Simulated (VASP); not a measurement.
# Zr2P (P4_2/mnm) in VASP: single point with r2SCAN

Aim: the single point of Zr2P with r2SCAN.

Program: VASP 6.6.1. These are calculated values, not measurements. Logs are shortened: lines on timing, memory, paths and dates and some standing lists are left out, and cuts for length are marked.

## (1) The cell of the first run

Symmetry: P4_2/mnm, No. 136, tetragonal system. Conventional cell: a = 5.983 Å, b = 5.983 Å, c = 3.707 Å, α = 90.00°, β = 90.00°, γ = 90.00°. Within 3.3 Å of Zr (site symmetry m2m) lie 3 P at 2.51 to 2.53 Å. P (site symmetry mmm) has 6 Zr at 2.51 to 2.53 Å within 3.3 Å.

## (2) Single point, r2SCAN

POSCAR

```
Zr2P
1.0
    5.9826689304      0.0000000000      0.0000000000
    0.0000000000      5.9826689304      0.0000000000
    0.0000000000      0.0000000000      3.7066135419
Zr P
4 2
Direct
    0.2961900999      0.2961900999      0.0000000000
    0.7038099001      0.7038099001      0.0000000000
    0.7961900999      0.2038099001      0.5000000000
    0.2038099001      0.7961900999      0.5000000000
    0.0000000000      0.0000000000      0.0000000000
    0.5000000000      0.5000000000      0.5000000000
```

INCAR.step1

```
ALGO = Normal
EDIFF = 1E-4
ENCUT = 520
GGA = PE
ISMEAR = 0
LASPH = T
LCHARG = F
LREAL = F
LWAVE = T
NBANDS = 38
NELM = 80
PREC = Accurate
SIGMA = 0.1
```

INCAR.step2

```
ALGO = Normal
EDIFF = 1E-6
ENCUT = 520
ISIF = 2
ISMEAR = 0
ISTART = 1
LASPH = T
LCHARG = F
LMIXTAU = T
LREAL = F
LWAVE = F
METAGGA = R2SCAN
NBANDS = 38
NELM = 80
PREC = Accurate
SIGMA = 0.1
```

KPOINTS

```
k-points
0
Gamma
  6 6 10
```

Potentials or basis: VASP PAW PBE potentials, release 64 (Zr_sv, P).

On the command line:

```console
cat potpaw_PBE.64/Zr_sv/POTCAR potpaw_PBE.64/P/POTCAR > POTCAR
cp INCAR.step1 INCAR
mpirun -np 1 vasp_std > vasp.out
cp INCAR.step2 INCAR
mpirun -np 1 vasp_std > vasp.out
```

OUTCAR:

```text
EDIFF = 1E-6
   ENCUT = 520
   ISIF = 2
   ISMEAR = 0
   ISTART = 1
   LASPH = T
   LREAL = F
   METAGGA = R2SCAN
   NELM = 80
   PREC = Accurate

 ion  position               nearest neighbor table
   1  0.296  0.296  0.000-   5 2.51   6 2.53   6 2.53   2 3.45   4 3.56   3 3.56   4 3.56   3 3.56
                             4 3.56   4 3.56   3 3.56   3 3.56
   2  0.704  0.704  0.000-   5 2.51   6 2.53   6 2.53   1 3.45   4 3.56   3 3.56   4 3.56   3 3.56
                             3 3.56   3 3.56   4 3.56   4 3.56
   3  0.796  0.204  0.500-   6 2.51   5 2.53   5 2.53   4 3.45   1 3.56   1 3.56   2 3.56   2 3.56
                             2 3.56   2 3.56   1 3.56   1 3.56
   4  0.204  0.796  0.500-   6 2.51   5 2.53   5 2.53   3 3.45   1 3.56   1 3.56   2 3.56   2 3.56
                             1 3.56   1 3.56   2 3.56   2 3.56
   5  0.000  0.000  0.000-   1 2.51   2 2.51   3 2.53   4 2.53   3 2.53   4 2.53
   6  0.500  0.500  0.500-   3 2.51   4 2.51   1 2.53   2 2.53   1 2.53   2 2.53

  LATTYP: Found a simple tetragonal cell.
 ALAT       =     5.9826689304
 C/A-ratio  =     0.6195585256

  Lattice vectors:

 A1 = (   5.9826689304,   0.0000000000,   0.0000000000)
 A2 = (   0.0000000000,   5.9826689304,   0.0000000000)
 A3 = (   0.0000000000,   0.0000000000,   3.7066135419)

Analysis of symmetry for initial positions (statically):
=====================================================================
 Subroutine PRICEL returns:
 Original cell was already a primitive cell.

 Routine SETGRP: Setting up the symmetry group for a
 simple tetragonal supercell.

 Subroutine GETGRP returns: Found 16 space group operations
 (whereof  8 operations were pure point group operations)
 out of a pool of 16 trial point group operations.

The static configuration has the point symmetry D_2h.
 The point group associated with its full space group is D_4h.

Analysis of symmetry for dynamics (positions and initial velocities):
=====================================================================
 Subroutine PRICEL returns:
 Original cell was already a primitive cell.

 Routine SETGRP: Setting up the symmetry group for a
 simple tetragonal supercell.

 Subroutine GETGRP returns: Found 16 space group operations
 (whereof  8 operations were pure point group operations)
 out of a pool of 16 trial point group operations.

The dynamic configuration has the point symmetry D_2h.
 The point group associated with its full space group is D_4h.

 Subroutine INISYM returns: Found 16 space group operations
 (whereof  8 operations are pure point group operations),
 and found     1 'primitive' translations

----------------------------------------------------------------------------------------

                                     Primitive cell

  volume of cell :     132.6683

  direct lattice vectors                    reciprocal lattice vectors
     5.982668930  0.000000000  0.000000000     0.167149480  0.000000000  0.000000000
     0.000000000  5.982668930  0.000000000     0.000000000  0.167149480  0.000000000
     0.000000000  0.000000000  3.706613542     0.000000000  0.000000000  0.269788039

  length of vectors
     5.982668930  5.982668930  3.706613542     0.167149480  0.167149480  0.269788039

  position of ions in fractional coordinates (direct lattice)
     0.296190100  0.296190100  0.000000000
     0.703809900  0.703809900  0.000000000
     0.796190100  0.203809900  0.500000000
     0.203809900  0.796190100  0.500000000
     0.000000000  0.000000000  0.000000000
     0.500000000  0.500000000  0.500000000

  ion indices of the primitive-cell ions
   primitive index   ion index
                 1           1
                 2           2
                 3           3
                 4           4
                 5           5
                 6           6

----------------------------------------------------------------------------------------

 KPOINTS: k-points

Automatic generation of k-mesh.
 Grid dimensions read from file:
 generate k-points for:    6    6   10

 Generating k-lattice:

  Cartesian coordinates                     Fractional coordinates (reciprocal lattice)
     0.027858247  0.000000000  0.000000000     0.166666667  0.000000000  0.000000000
     0.000000000  0.027858247  0.000000000     0.000000000  0.166666667  0.000000000
     0.000000000  0.000000000  0.026978804     0.000000000  0.000000000  0.100000000

  Length of vectors
     0.027858247  0.027858247  0.026978804

  Shift w.r.t. Gamma in fractional coordinates (k-lattice)
     0.000000000  0.000000000  0.000000000

 Subroutine IBZKPT returns following result:
 ===========================================

 Found     60 irreducible k-points:

 Following reciprocal coordinates:
            Coordinates               Weight
  0.000000  0.000000  0.000000      1.000000
  0.166667  0.000000  0.000000      4.000000
  0.333333  0.000000  0.000000      4.000000
  0.500000  0.000000  0.000000      2.000000
  0.166667  0.166667  0.000000      4.000000
  0.333333  0.166667  0.000000      8.000000
[... 16 lines left out ...]
  0.333333  0.000000  0.200000      8.000000
  0.500000  0.000000  0.200000      4.000000
 [... further k-points ...]
   k-points           NKPTS =     60   k-points in BZ     NKDIM =     60   number of bands    NBANDS=     38
   number of dos      NEDOS =    301   number of ions     NIONS =      6
   total plane-waves  NPLWV =  64512
   dimension x,y,z NGX =    48 NGY =   48 NGZ =   28
   dimension x,y,z NGXF=    96 NGYF=   96 NGZF=   56
   ions per type =               4   2
   NGX,Y,Z   is equivalent  to a cutoff of  13.34, 13.34, 12.56 a.u.
   NGXF,Y,Z  is equivalent  to a cutoff of  26.68, 26.68, 25.12 a.u.
 SYSTEM =  unknown system
   PREC   = accura    normal or accurate (medium, high low for compatibility)
   ISTART =      1    job   : 0-new  1-cont  2-samecut
   ICHARG =      0    charge: 1-file 2-atom 10-const
   ISPIN  =      1    spin polarized calculation?
   LNONCOLLINEAR =      F non collinear calculations
   LSORBIT =      F    spin-orbit coupling
   LASPH  =      T    aspherical Exc in radial PAW
   ENCUT  =  520.0 eV  38.22 Ry    6.18 a.u.  11.12 11.12  6.89*2*pi/ulx,y,z
   NELM   =     80;   NELMIN=  2; NELMDL=  0     # of ELM steps
   EDIFF  = 0.1E-05   stopping-criterion for ELM
   LREAL  =      F    real-space projection
   EDIFFG = 0.1E-04   stopping-criterion for IOM
   NSW    =      0    number of steps for IOM
   IBRION =     -1    ionic relax: 0-MD 1-quasi-New 2-CG
   NFREE  =      0    steps in history (QN), initial steepest desc. (CG)
   ISIF   =      2    stress and relaxation
   ISYM   =      2    0-nonsym 1-usesym 2-fastsym
   POTIM  = 0.5000    time-step for ionic-motion
   TEBEG  =    0.0;   TEEND  =   0.0 temperature during run
   PSTRESS=    0.0 pullay stress
   NELECT =      58.0000    total number of electrons
   NUPDOWN=      -1.0000    fix difference up-down
   EMIN   =  10.00;   EMAX   =-10.00  energy-range for DOS
   EFERMI =   0.00;   METHOD = LEGACY
   ISMEAR =     0;   SIGMA  =   0.10  broadening in eV -4-tet -1-fermi 0-gaus
   EFERMI_NEDOS =   21; number of points for ismear=-14 and -15
   IALGO  =     38    algorithm
   IMIX   =      4    mixing-type and parameters
     AMIX     =   0.40;   BMIX     =  1.00
     AMIX_MAG =   1.60;   BMIX_MAG =  1.00
  volume/ion in A,a.u.               =      22.11       149.22
  Fermi-wavevector in a.u.,A,eV,Ry     =   1.242496  2.347977 21.004632  1.543797
  Thomas-Fermi vector in A             =   2.376848
   LORBIT       =      0    0 simple, 1 ext, 2 COOP (PROOUT), +10 PAW based schemes
   METAGGA = R2SCAN    functional components
   LHFCALC =     F    Hartree Fock is set to
   AEXX    =    0.0000 exact exchange contribution
   IVDW    =     0    specifies the selected vdW correction
   LEPSILON=     F    determine dielectric tensor
   LRPA    =     F    only Hartree local field effects (RPA)
 non-spin polarized calculation
 Gauss-broadening in eV      SIGMA  =   0.10
  energy-cutoff  :      520.00
  volume of cell :      132.67
 maximum number of plane-waves:      3606
 NGX is ok and might be reduce to    48
   NGX = 23   NGY = 23   NGZ = 13

 number of electron      57.9999998 magnetization

 Free energy of the ion-electron system (eV)
  ---------------------------------------------------
  ext. energy  EPLUGINS =         0.00000000
  ---------------------------------------------------
  free energy    TOTEN  =      -114.56406920 eV

  energy without entropy =     -114.54616501  energy(sigma->0) =     -114.55511711

 E-fermi :   8.0453     XC(G=0): -11.3763

 val. band max:        8.0308280972   @ k =   0.5000   0.5000   0.2000
 cond. band min:       8.0576942026   @ k =   0.0000   0.0000   0.1000
 fundamental gap:      0.0268661054
 Fermi energy:         8.0453344336

 k-point     1 :       0.0000    0.0000    0.0000
  band No.  band energies     occupation
      1     -42.7874      2.00000
      2     -42.7454      2.00000
      3     -42.7454      2.00000
      4     -42.7295      2.00000
      5     -20.5260      2.00000
      6     -20.2217      2.00000
[... 30 lines left out ...]
     37      11.0589      0.00000
     38      11.3239      0.00000

 k-point     2 :       0.1667    0.0000    0.0000
  band No.  band energies     occupation
      1     -42.7848      2.00000
      2     -42.7487      2.00000
      3     -42.7441      2.00000
      4     -42.7301      2.00000
      5     -20.5064      2.00000
      6     -20.2485      2.00000
[... 30 lines left out ...]
     37      10.8197      0.00000
     38      11.0416      0.00000

 k-point     3 :       0.3333    0.0000    0.0000
  band No.  band energies     occupation
      1     -42.7777      2.00000
      2     -42.7571      2.00000
      3     -42.7407      2.00000
      4     -42.7323      2.00000
      5     -20.4534      2.00000
      6     -20.3090      2.00000
[... 30 lines left out ...]
     37      10.2023      0.00000
[... 781 lines left out ...]
 k-point    23 :       0.3333    0.0000    0.2000
  band No.  band energies     occupation
      1     -42.7705      2.00000
      2     -42.7529      2.00000
      3     -42.7389      2.00000
      4     -42.7331      2.00000
      5     -20.4192      2.00000
      6     -20.2852      2.00000
[... 30 lines left out ...]
     37      10.8062      0.00000
     38      11.1781      0.00000

 k-point    24 :       0.5000    0.0000    0.2000
  band No.  band energies     occupation
      1     -42.7620      2.00000
      2     -42.7620      2.00000
      3     -42.7357      2.00000
      4     -42.7357      2.00000
      5     -20.3543      2.00000
      6     -20.3543      2.00000
[... 30 lines left out ...]
     37      10.8312      0.00000
     38      10.8312      0.00000

 [... further k-points ...]

------------------------ aborting loop because EDIFF is reached ----------------------------------------

  FORCE on cell =-STRESS in cart. coord.  units (eV):
  Direction    XX          YY          ZZ          XY          YZ          ZX
  --------------------------------------------------------------------------------------
  -------------------------------------------------------------------------------------
  Total       -0.0386065     -0.0386065     -0.0433532      0.0000000      0.0000000      0.0000000
  in kB       -0.4662342     -0.4662342     -0.5235576      0.0000000      0.0000000      0.0000000
  external PRESSURE =      -0.4853420 kB  Pullay stress =       0.0000000 kB

 VOLUME and BASIS-vectors are now :
 -----------------------------------------------------------------------------
  energy-cutoff  :      520.00
  volume of cell :      132.67
      direct lattice vectors                 reciprocal lattice vectors
     5.982668930  0.000000000  0.000000000     0.167149480  0.000000000  0.000000000
     0.000000000  5.982668930  0.000000000     0.000000000  0.167149480  0.000000000
     0.000000000  0.000000000  3.706613542     0.000000000  0.000000000  0.269788039

 POSITION                                       TOTAL-FORCE (eV/Angst)
 -----------------------------------------------------------------------------------
      1.77201      1.77201      0.00000        -0.000192     -0.000192     -0.000000
      4.21066      4.21066      0.00000         0.000192      0.000192      0.000000
      4.76334      1.21933      1.85331        -0.000192      0.000192      0.000000
      1.21933      4.76334      1.85331         0.000192     -0.000192     -0.000000
      0.00000      0.00000      0.00000        -0.000000      0.000000      0.000000
      2.99133      2.99133      1.85331        -0.000000      0.000000      0.000000
 -----------------------------------------------------------------------------------
    total drift:                               -0.000000      0.000000     -0.000000

  FREE ENERGIE OF THE ION-ELECTRON SYSTEM (eV)
  ---------------------------------------------------
  free  energy   TOTEN  =      -114.5640692047 eV

  energy  without entropy=     -114.5461650146  energy(sigma->0) =     -114.55511711
```

Wall time 17 min (1 thread of AMD EPYC 7R13 (Zen 3), shared host); peak memory 0.38 GiB.

What came out:

```yaml
Free_energy: -114.5641 eV
Pressure: 0.0 GPa
Band_gap_on_the_k_mesh: zero (bands 29 and 30 overlap by 1.90 eV)
```

Caveat: the PAW data sets were made with another functional, which shifts forces and pressure a little.

The gap in the log of VASP goes by the Fermi energy; the results here count the filled bands.